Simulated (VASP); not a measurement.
A run of VASP 6.6.1:

INCAR

```
ALGO = Normal
EDIFF = 0.001
ENCUT = 200
GGA = PE
IBRION = 0
ISMEAR = 1
ISYM = 0
KPAR = 2
LASPH = T
LCHARG = F
LREAL = Auto
LWAVE = F
NELMIN = 4
NSW = 9
POTIM = 1
PREC = Normal
SIGMA = 0.1
SMASS = -2
```

Contents of KPOINTS:

```
Automatic mesh
0
Gamma
  13 13 10
  0 0 0
```

Contents of POSCAR:

```
Ti
1.0
    2.0300000000      2.0300000000      0.0000000000
   -2.0300000000      2.0300000000      0.0000000000
    0.0000000000      0.0000000000      4.0600000000
Ti
2
Direct
   -0.0197044335      0.0197044335      0.0000000000
    0.5197044335      0.4802955665      0.5000000000

    0.0200000000   0.0000000000   0.0000000000
   -0.0200000000   0.0000000000   0.0000000000
```

Potentials or basis: VASP PAW PBE potentials, release 64 (Ti).

Run with:

```bash
$ cat potpaw_PBE.64/Ti/POTCAR > POTCAR
$ mpirun -np 2 vasp_std > vasp.out
```

Hardware: 2 MPI ranks on Intel(R) Xeon(R) Platinum 8259CL CPU @ 2.50GHz (Skylake/Cascade Lake) (shared host).

Question: How long does it take, and how much memory?

Answer: Run time: 53 s on 2 MPI ranks on Intel(R) Xeon(R) Platinum 8259CL CPU @ 2.50GHz (Skylake/Cascade Lake), on a shared host, peak memory 0.18 GiB a rank. Counts: scf iterations 42, k points 846, ion steps 9.
